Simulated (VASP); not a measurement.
# HfHgO3 (Pm-3m) in VASP: single point with PBEsol

Aim: the single point of HfHgO3 with PBEsol.

Everything below comes from runs of VASP 6.6.1. Logs are shortened: lines on timing, memory, paths and dates and some standing lists are left out, and cuts for length are marked.

### Step 1. The cell of the first run

The structure is cubic, space group Pm-3m (No. 221). The conventional cell has a = 4.084 Å, b = 4.084 Å, c = 4.084 Å, α = 90.00°, β = 90.00°, γ = 90.00°. Within 2.7 Å of Hf (site symmetry m-3m) lie 6 O at 2.04 Å. Within 3.8 Å of Hg (site symmetry m-3m) lie 12 O at 2.89 Å and 8 Hf at 3.54 Å. Within 2.7 Å of O (site symmetry 4/mmm) lie 2 Hf at 2.04 Å.

### Step 2. Single point, PBEsol

Contents of INCAR:

```
  PREC = Accurate
  ENCUT = 600
  EDIFF = 1E-6
  ISMEAR = 0
  SIGMA = 0.01
  LREAL = False
  LASPH = True
  NELM = 120
  ALGO = Normal
  ISIF = 2
  LWAVE = False
  LCHARG = False
  GGA = PS
  NBANDS = 28
  GGA_COMPAT = False
```

Contents of KPOINTS:

```
Automatic mesh
0
Gamma
  5 5 5
```

Contents of POSCAR:

```
HfHgO3
1.0
    4.0835367502      0.0000000000      0.0000000000
    0.0000000000      4.0835367502      0.0000000000
    0.0000000000      0.0000000000      4.0835367502
Hf Hg O
1 1 3
Direct
    0.5000000000      0.5000000000      0.5000000000
    0.0000000000      0.0000000000      0.0000000000
    0.5000000000      0.5000000000      0.0000000000
    0.5000000000      0.0000000000      0.5000000000
    0.0000000000      0.5000000000      0.5000000000
```

Potentials or basis: VASP PAW PBE potentials, release 64 (Hf_pv, Hg, O).

Launch:

```sh
$ cat potpaw_PBE.64/Hf_pv/POTCAR potpaw_PBE.64/Hg/POTCAR potpaw_PBE.64/O/POTCAR > POTCAR
$ mpirun -np 1 vasp_std > vasp.out
```

OUTCAR:

```text
PREC = Accurate
   ENCUT = 600
   EDIFF = 1E-6
   ISMEAR = 0
   LREAL = False
   LASPH = True
   NELM = 120
   ISIF = 2
   GGA = PS

 ion  position               nearest neighbor table
   1  0.500  0.500  0.500-   3 2.04   4 2.04   5 2.04   3 2.04   4 2.04   5 2.04   2 3.54   2 3.54
                             2 3.54   2 3.54   2 3.54   2 3.54   2 3.54   2 3.54
   2  0.000  0.000  0.000-   3 2.89   4 2.89   5 2.89   4 2.89   5 2.89   3 2.89   5 2.89   5 2.89
                             3 2.89   4 2.89   4 2.89   3 2.89   1 3.54   1 3.54   1 3.54   1 3.54
   3  0.500  0.500  0.000-   1 2.04   1 2.04   2 2.89   2 2.89   2 2.89   2 2.89
   4  0.500  0.000  0.500-   1 2.04   1 2.04   2 2.89   2 2.89   2 2.89   2 2.89
   5  0.000  0.500  0.500-   1 2.04   1 2.04   2 2.89   2 2.89   2 2.89   2 2.89

  LATTYP: Found a simple cubic cell.
 ALAT       =     4.0835367502

  Lattice vectors:

 A1 = (   4.0835367502,   0.0000000000,   0.0000000000)
 A2 = (   0.0000000000,   4.0835367502,   0.0000000000)
 A3 = (   0.0000000000,   0.0000000000,   4.0835367502)

Analysis of symmetry for initial positions (statically):
=====================================================================
 Subroutine PRICEL returns:
 Original cell was already a primitive cell.

 Routine SETGRP: Setting up the symmetry group for a
 simple cubic supercell.

 Subroutine GETGRP returns: Found 48 space group operations
 (whereof 48 operations were pure point group operations)
 out of a pool of 48 trial point group operations.

The static configuration has the point symmetry O_h .

Analysis of symmetry for dynamics (positions and initial velocities):
=====================================================================
 Subroutine PRICEL returns:
 Original cell was already a primitive cell.

 Routine SETGRP: Setting up the symmetry group for a
 simple cubic supercell.

 Subroutine GETGRP returns: Found 48 space group operations
 (whereof 48 operations were pure point group operations)
 out of a pool of 48 trial point group operations.

The dynamic configuration has the point symmetry O_h .

 Subroutine INISYM returns: Found 48 space group operations
 (whereof 48 operations are pure point group operations),
 and found     1 'primitive' translations

----------------------------------------------------------------------------------------

                                     Primitive cell

  volume of cell :      68.0941

  direct lattice vectors                    reciprocal lattice vectors
     4.083536750  0.000000000  0.000000000     0.244885760  0.000000000  0.000000000
     0.000000000  4.083536750  0.000000000     0.000000000  0.244885760  0.000000000
     0.000000000  0.000000000  4.083536750     0.000000000  0.000000000  0.244885760

  length of vectors
     4.083536750  4.083536750  4.083536750     0.244885760  0.244885760  0.244885760

  position of ions in fractional coordinates (direct lattice)
     0.500000000  0.500000000  0.500000000
     0.000000000  0.000000000  0.000000000
     0.500000000  0.500000000  0.000000000
     0.500000000  0.000000000  0.500000000
     0.000000000  0.500000000  0.500000000

  ion indices of the primitive-cell ions
   primitive index   ion index
                 1           1
                 2           2
                 3           3
                 4           4
                 5           5

----------------------------------------------------------------------------------------

 KPOINTS: Automatic mesh

Automatic generation of k-mesh.
 Grid dimensions read from file:
 generate k-points for:    5    5    5

 Generating k-lattice:

  Cartesian coordinates                     Fractional coordinates (reciprocal lattice)
     0.048977152  0.000000000  0.000000000     0.200000000  0.000000000  0.000000000
     0.000000000  0.048977152  0.000000000     0.000000000  0.200000000  0.000000000
     0.000000000  0.000000000  0.048977152     0.000000000  0.000000000  0.200000000

  Length of vectors
     0.048977152  0.048977152  0.048977152

  Shift w.r.t. Gamma in fractional coordinates (k-lattice)
     0.000000000  0.000000000  0.000000000

 Subroutine IBZKPT returns following result:
 ===========================================

 Found     10 irreducible k-points:

 Following reciprocal coordinates:
            Coordinates               Weight
  0.000000  0.000000  0.000000      1.000000
  0.200000  0.000000  0.000000      6.000000
  0.400000  0.000000  0.000000      6.000000
  0.200000  0.200000  0.000000     12.000000
  0.400000  0.200000  0.000000     24.000000
  0.400000  0.400000  0.000000     12.000000
  0.200000  0.200000  0.200000      8.000000
  0.400000  0.200000  0.200000     24.000000
  0.400000  0.400000  0.200000     24.000000
  0.400000  0.400000  0.400000      8.000000
   k-points           NKPTS =     10   k-points in BZ     NKDIM =     10   number of bands    NBANDS=     28
   number of dos      NEDOS =    301   number of ions     NIONS =      5
   total plane-waves  NPLWV =  46656
   dimension x,y,z NGX =    36 NGY =   36 NGZ =   36
   dimension x,y,z NGXF=    72 NGYF=   72 NGZF=   72
   ions per type =               1   1   3
   NGX,Y,Z   is equivalent  to a cutoff of  14.66, 14.66, 14.66 a.u.
   NGXF,Y,Z  is equivalent  to a cutoff of  29.31, 29.31, 29.31 a.u.
 SYSTEM =  unknown system
   PREC   = accura    normal or accurate (medium, high low for compatibility)
   ISTART =      0    job   : 0-new  1-cont  2-samecut
   ICHARG =      2    charge: 1-file 2-atom 10-const
   ISPIN  =      1    spin polarized calculation?
   LNONCOLLINEAR =      F non collinear calculations
   LSORBIT =      F    spin-orbit coupling
   LASPH  =      T    aspherical Exc in radial PAW
   ENCUT  =  600.0 eV  44.10 Ry    6.64 a.u.   8.16  8.16  8.16*2*pi/ulx,y,z
   NELM   =    120;   NELMIN=  2; NELMDL= -5     # of ELM steps
   EDIFF  = 0.1E-05   stopping-criterion for ELM
   LREAL  =      F    real-space projection
   EDIFFG = 0.1E-04   stopping-criterion for IOM
   NSW    =      0    number of steps for IOM
   IBRION =     -1    ionic relax: 0-MD 1-quasi-New 2-CG
   NFREE  =      0    steps in history (QN), initial steepest desc. (CG)
   ISIF   =      2    stress and relaxation
   ISYM   =      2    0-nonsym 1-usesym 2-fastsym
   POTIM  = 0.5000    time-step for ionic-motion
   TEBEG  =    0.0;   TEEND  =   0.0 temperature during run
   PSTRESS=    0.0 pullay stress
   NELECT =      40.0000    total number of electrons
   NUPDOWN=      -1.0000    fix difference up-down
   EMIN   =  10.00;   EMAX   =-10.00  energy-range for DOS
   EFERMI =   0.00;   METHOD = LEGACY
   ISMEAR =     0;   SIGMA  =   0.01  broadening in eV -4-tet -1-fermi 0-gaus
   EFERMI_NEDOS =   21; number of points for ismear=-14 and -15
   IALGO  =     38    algorithm
   IMIX   =      4    mixing-type and parameters
     AMIX     =   0.40;   BMIX     =  1.00
     AMIX_MAG =   1.60;   BMIX_MAG =  1.00
  volume/ion in A,a.u.               =      13.62        91.90
  Fermi-wavevector in a.u.,A,eV,Ry     =   1.371066  2.590939 25.576531  1.879822
  Thomas-Fermi vector in A             =   2.496796
   LORBIT       =      0    0 simple, 1 ext, 2 COOP (PROOUT), +10 PAW based schemes
   GGA     = PS    functional components
   LHFCALC =     F    Hartree Fock is set to
   AEXX    =    0.0000 exact exchange contribution
   IVDW    =     0    specifies the selected vdW correction
   LEPSILON=     F    determine dielectric tensor
   LRPA    =     F    only Hartree local field effects (RPA)
 non-spin polarized calculation
 Gauss-broadening in eV      SIGMA  =   0.01
  energy-cutoff  :      600.00
  volume of cell :       68.09
 maximum number of plane-waves:      2301
 NGX is ok and might be reduce to    36
   NGX = 17   NGY = 17   NGZ = 17

 number of electron      39.9999989 magnetization

 Free energy of the ion-electron system (eV)
  ---------------------------------------------------
  ext. energy  EPLUGINS =         0.00000000
  ---------------------------------------------------
  free energy    TOTEN  =       -36.56080033 eV

  energy without entropy =      -36.56009686  energy(sigma->0) =      -36.56044860

 E-fermi :   1.5934     XC(G=0): -11.3377

 val. band max:        1.5819789894   @ k =   0.4000   0.4000   0.4000
 cond. band min:       1.5966540846   @ k =   0.4000   0.4000   0.0000
 fundamental gap:      0.0146750952
 Fermi energy:         1.5933698469

 k-point     1 :       0.0000    0.0000    0.0000
  band No.  band energies     occupation
      1     -26.8620      2.00000
      2     -26.8620      2.00000
      3     -26.8620      2.00000
      4     -15.4498      2.00000
      5     -14.6616      2.00000
      6     -14.6616      2.00000
[... 20 lines left out ...]
     27      11.6620      0.00000
     28      11.6620      0.00000

 k-point     2 :       0.2000    0.0000    0.0000
  band No.  band energies     occupation
      1     -26.9232      2.00000
      2     -26.8603      2.00000
      3     -26.8603      2.00000
      4     -15.2981      2.00000
      5     -14.6509      2.00000
      6     -14.4311      2.00000
[... 20 lines left out ...]
     27      11.5552      0.00000
     28      11.5552      0.00000

 k-point     3 :       0.4000    0.0000    0.0000
  band No.  band energies     occupation
      1     -27.0191      2.00000
      2     -26.8574      2.00000
      3     -26.8574      2.00000
      4     -15.1487      2.00000
      5     -14.6335      2.00000
      6     -13.8994      2.00000
[... 20 lines left out ...]
     27      11.6132      0.00000
     28      11.6132      0.00000

 k-point     4 :       0.2000    0.2000    0.0000
  band No.  band energies     occupation
      1     -26.9219      2.00000
      2     -26.9206      2.00000
      3     -26.8585      2.00000
      4     -15.1308      2.00000
      5     -14.4974      2.00000
      6     -14.3621      2.00000
[... 144 lines left out ...]
     27      10.7186      0.00000
     28      12.5895      0.00000

 k-point     9 :       0.4000    0.4000    0.2000
  band No.  band energies     occupation
      1     -27.0113      2.00000
      2     -27.0109      2.00000
      3     -26.9130      2.00000
      4     -14.5305      2.00000
      5     -13.8733      2.00000
      6     -13.8290      2.00000
[... 20 lines left out ...]
     27      10.2233      0.00000
     28      12.9491      0.00000

 k-point    10 :       0.4000    0.4000    0.4000
  band No.  band energies     occupation
      1     -27.0081      2.00000
      2     -27.0077      2.00000
      3     -27.0077      2.00000
      4     -13.9130      2.00000
      5     -13.8244      2.00000
      6     -13.8244      2.00000
[... 20 lines left out ...]
     27      10.0732      0.00000
     28      14.6009      0.00000

------------------------ aborting loop because EDIFF is reached ----------------------------------------

  FORCE on cell =-STRESS in cart. coord.  units (eV):
  Direction    XX          YY          ZZ          XY          YZ          ZX
  --------------------------------------------------------------------------------------
  -------------------------------------------------------------------------------------
  Total       -0.4599939     -0.4599939     -0.4599939      0.0000000      0.0000000      0.0000000
  in kB      -10.8231393    -10.8231393    -10.8231393      0.0000000      0.0000000      0.0000000
  external PRESSURE =     -10.8231393 kB  Pullay stress =       0.0000000 kB

 VOLUME and BASIS-vectors are now :
 -----------------------------------------------------------------------------
  energy-cutoff  :      600.00
  volume of cell :       68.09
      direct lattice vectors                 reciprocal lattice vectors
     4.083536750  0.000000000  0.000000000     0.244885760  0.000000000  0.000000000
     0.000000000  4.083536750  0.000000000     0.000000000  0.244885760  0.000000000
     0.000000000  0.000000000  4.083536750     0.000000000  0.000000000  0.244885760

 POSITION                                       TOTAL-FORCE (eV/Angst)
 -----------------------------------------------------------------------------------
      2.04177      2.04177      2.04177         0.000000      0.000000      0.000000
      0.00000      0.00000      0.00000         0.000000      0.000000      0.000000
      2.04177      2.04177      0.00000         0.000000      0.000000      0.000000
      2.04177      0.00000      2.04177         0.000000      0.000000      0.000000
      0.00000      2.04177      2.04177         0.000000      0.000000      0.000000
 -----------------------------------------------------------------------------------
    total drift:                                0.000000      0.000000      0.000000

  FREE ENERGIE OF THE ION-ELECTRON SYSTEM (eV)
  ---------------------------------------------------
  free  energy   TOTEN  =       -36.5608003263 eV

  energy  without entropy=      -36.5600968641  energy(sigma->0) =      -36.56044860
```

Run time: 48 s. Hardware: 1 thread of Intel Xeon (Emerald Rapids), shared host; peak memory 0.21 GiB.

What came out:

- Free energy: -36.5608 eV
- Pressure: -1.1 GPa
- Band gap on the k mesh: zero (bands 20 and 21 overlap by 0.38 eV)

Caveat: the PAW data sets were made with another functional, which shifts forces and pressure a little; spin-orbit coupling is left out, which moves the levels of the heavy elements.
